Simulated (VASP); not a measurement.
# MgCd3 (Pmm2) in VASP: further runs, part 2 of 2

VASP 6.6.1.

## 3. Single point, PBEsol

INCAR

```
  PREC = Accurate
  ENCUT = 520
  EDIFF = 1E-7
  ISMEAR = -1
  SIGMA = 0.15
  LREAL = F
  LASPH = T
  NELM = 80
  ALGO = Normal
  ISIF = 2
  LWAVE = F
  LCHARG = F
  GGA = PS
  NBANDS = 27
```

KPOINTS

```
regular mesh
0
Gamma
  4 4 4
```

POSCAR

```
MgCd3
1.0
    4.3949822200      0.0000000000      0.0000000000
    0.0000000000      4.3949822200      0.0000000000
    0.0000000000      0.0000000000      4.3949822200
Mg Cd
1 3
Direct
    0.0000000000      0.0000000000      0.0000000000
    0.5000000000      0.5300000000      0.0000000000
    0.5000000000      0.0000000000      0.5000000000
    0.0000000000      0.5000000000      0.5000000000
```

Potentials or basis: VASP PAW PBE potentials, release 64 (Mg, Cd).

Launch:

```
$ cat potpaw_PBE.64/Mg/POTCAR potpaw_PBE.64/Cd/POTCAR > POTCAR
$ mpirun -np 1 vasp_std > vasp.out
```

OUTCAR:

```text
PREC = Accurate
   ENCUT = 520
   EDIFF = 1E-7
   ISMEAR = -1
   LREAL = F
   LASPH = T
   NELM = 80
   ISIF = 2
   GGA = PS

 ion  position               nearest neighbor table
   1  0.000  0.000  0.000-   2 3.02   2 3.02   4 3.11   3 3.11   4 3.11   4 3.11   4 3.11   3 3.11
                             3 3.11   3 3.11   2 3.20   2 3.20
   2  0.500  0.530  0.000-   1 3.02   3 3.02   3 3.02   1 3.02   4 3.11   4 3.11   4 3.11   4 3.11
                             1 3.20   3 3.20   3 3.20   1 3.20
   3  0.500  0.000  0.500-   2 3.02   2 3.02   4 3.11   1 3.11   1 3.11   4 3.11   1 3.11   4 3.11
                             1 3.11   4 3.11   2 3.20   2 3.20
   4  0.000  0.500  0.500-   1 3.11   3 3.11   1 3.11   1 3.11   3 3.11   1 3.11   3 3.11   3 3.11
                             2 3.11   2 3.11   2 3.11   2 3.11

  LATTYP: Found a simple cubic cell.
 ALAT       =     4.3949822200

  Lattice vectors:

 A1 = (   4.3949822200,   0.0000000000,   0.0000000000)
 A2 = (   0.0000000000,   4.3949822200,   0.0000000000)
 A3 = (   0.0000000000,   0.0000000000,   4.3949822200)

Analysis of symmetry for initial positions (statically):
=====================================================================
 Subroutine PRICEL returns:
 Original cell was already a primitive cell.

 Routine SETGRP: Setting up the symmetry group for a
 simple cubic supercell.

 Subroutine GETGRP returns: Found  4 space group operations
 (whereof  4 operations were pure point group operations)
 out of a pool of 48 trial point group operations.

The static configuration has the point symmetry C_2v.

Analysis of symmetry for dynamics (positions and initial velocities):
=====================================================================
 Subroutine PRICEL returns:
 Original cell was already a primitive cell.

 Routine SETGRP: Setting up the symmetry group for a
 simple cubic supercell.

[... 121 lines left out ...]
   EMIN   =  10.00;   EMAX   =-10.00  energy-range for DOS
   EFERMI =   0.00;   METHOD = LEGACY
   ISMEAR =    -1;   SIGMA  =   0.15  broadening in eV -4-tet -1-fermi 0-gaus
   EFERMI_NEDOS =   21; number of points for ismear=-14 and -15
   IALGO  =     38    algorithm
   IMIX   =      4    mixing-type and parameters
     AMIX     =   0.40;   BMIX     =  1.00
     AMIX_MAG =   1.60;   BMIX_MAG =  1.00
  volume/ion in A,a.u.               =      21.22       143.22
  Fermi-wavevector in a.u.,A,eV,Ry     =   1.252311  2.366525 21.337788  1.568283
  Thomas-Fermi vector in A             =   2.386217
   LORBIT       =      0    0 simple, 1 ext, 2 COOP (PROOUT), +10 PAW based schemes
   GGA     = PS    functional components
   LHFCALC =     F    Hartree Fock is set to
   AEXX    =    0.0000 exact exchange contribution
   IVDW    =     0    specifies the selected vdW correction
   LEPSILON=     F    determine dielectric tensor
   LRPA    =     F    only Hartree local field effects (RPA)
 non-spin polarized calculation
  energy-cutoff  :      520.00
  volume of cell :       84.89
 maximum number of plane-waves:      2320
 NGX is ok and might be reduce to    36
   NGX = 17   NGY = 17   NGZ = 17

 number of electron      37.9999992 magnetization

 Free energy of the ion-electron system (eV)
  ---------------------------------------------------
  ext. energy  EPLUGINS =         0.00000000
  ---------------------------------------------------
  free energy    TOTEN  =        -5.73428027 eV

  energy without entropy =       -5.64246211  energy(sigma->0) =       -5.68837119

 E-fermi :   2.9225     XC(G=0): -10.6779

 val. band max:        2.8819808609   @ k =   0.2500   0.0000   0.0000
 cond. band min:       3.1515808838   @ k =   0.5000   0.5000   0.5000
 fundamental gap:      0.2696000229
 Fermi energy:         2.9224664569

 k-point     1 :       0.0000    0.0000    0.0000
  band No.  band energies     occupation
      1      -6.8085      2.00000
      2      -6.6657      2.00000
      3      -6.6540      2.00000
      4      -6.6524      2.00000
      5      -6.4223      2.00000
      6      -6.4051      2.00000
[... 709 lines left out ...]
     26      11.7786      0.00000
     27      12.1169      0.00000

 [... further k-points ...]
[... 5 lines left out ...]
  --------------------------------------------------------------------------------------
  -------------------------------------------------------------------------------------
  Total       -0.6306869     -0.6402123     -0.6206249      0.0000000      0.0000000      0.0000000
  in kB      -11.9029057    -12.0826782    -11.7130065      0.0000000      0.0000000      0.0000000
  external PRESSURE =     -11.8995301 kB  Pullay stress =       0.0000000 kB

 VOLUME and BASIS-vectors are now :
 -----------------------------------------------------------------------------
  energy-cutoff  :      520.00
  volume of cell :       84.89
      direct lattice vectors                 reciprocal lattice vectors
     4.394982220  0.000000000  0.000000000     0.227532206  0.000000000  0.000000000
     0.000000000  4.394982220  0.000000000     0.000000000  0.227532206  0.000000000
     0.000000000  0.000000000  4.394982220     0.000000000  0.000000000  0.227532206

 POSITION                                       TOTAL-FORCE (eV/Angst)
 -----------------------------------------------------------------------------------
      0.00000      0.00000      0.00000         0.000000      0.209423      0.000000
      2.19749      2.32934      0.00000         0.000000     -0.342267      0.000000
      2.19749      0.00000      2.19749         0.000000      0.213544      0.000000
      0.00000      2.19749      2.19749         0.000000     -0.080700      0.000000
 -----------------------------------------------------------------------------------
    total drift:                                0.000000      0.000121      0.000001

  FREE ENERGIE OF THE ION-ELECTRON SYSTEM (eV)
  ---------------------------------------------------
  free  energy   TOTEN  =        -5.7342802705 eV

  energy  without entropy=       -5.6424621086  energy(sigma->0) =       -5.68837119
```

OSZICAR:

```text
N       E                     dE             d eps       ncg     rms          rms(c)
DAV:   1     0.277607243024E+03    0.27761E+03   -0.19624E+04  1482   0.135E+03
DAV:   2     0.184704711707E+01   -0.27576E+03   -0.26624E+03  1500   0.358E+02
DAV:   3    -0.605275543120E+01   -0.78998E+01   -0.78726E+01  1608   0.681E+01
DAV:   4    -0.607419375854E+01   -0.21438E-01   -0.21428E-01  1623   0.323E+00
DAV:   5    -0.607429031515E+01   -0.96557E-04   -0.96556E-04  1626   0.210E-01    0.508E+00
DAV:   6    -0.576044833191E+01    0.31384E+00   -0.88584E-01  1652   0.944E+00    0.424E+00
DAV:   7    -0.574023728470E+01    0.20211E-01   -0.53219E-02  1555   0.161E+00    0.246E+00
DAV:   8    -0.573428894120E+01    0.59483E-02   -0.62171E-03  1516   0.747E-01    0.128E-01
DAV:   9    -0.573427309056E+01    0.15851E-04   -0.14815E-04  1674   0.106E-01    0.471E-02
DAV:  10    -0.573428054815E+01   -0.74576E-05   -0.36231E-05  1570   0.480E-02    0.431E-03
DAV:  11    -0.573428039573E+01    0.15242E-06   -0.91327E-07  1680   0.779E-03    0.163E-03
DAV:  12    -0.573428028009E+01    0.11564E-06   -0.12894E-07   985   0.231E-03    0.619E-04
DAV:  13    -0.573428027048E+01    0.96115E-08   -0.12797E-08   876   0.826E-04
   1 F= -.57342803E+01 E0= -.56883712E+01  d E =-.918182E-01
```

Wall time 35 s (1 thread of AMD EPYC 9R14 (Zen 4), shared host); peak memory 0.2 GiB.

Results:

* Free energy: -5.7343 eV
* Pressure: -1.2 GPa
* Largest force: 0.342 eV/Å
* Band gap on the k mesh: none (metal or under the smearing width)

Forces on the atoms (eV/Å):
```
Mg   0.000  0.209  0.000
Cd   0.000 -0.342  0.000
Cd   0.000  0.214  0.000
Cd   0.000 -0.081  0.000
```

Caveat: the PAW data sets were made with another functional, which shifts forces and pressure a little.
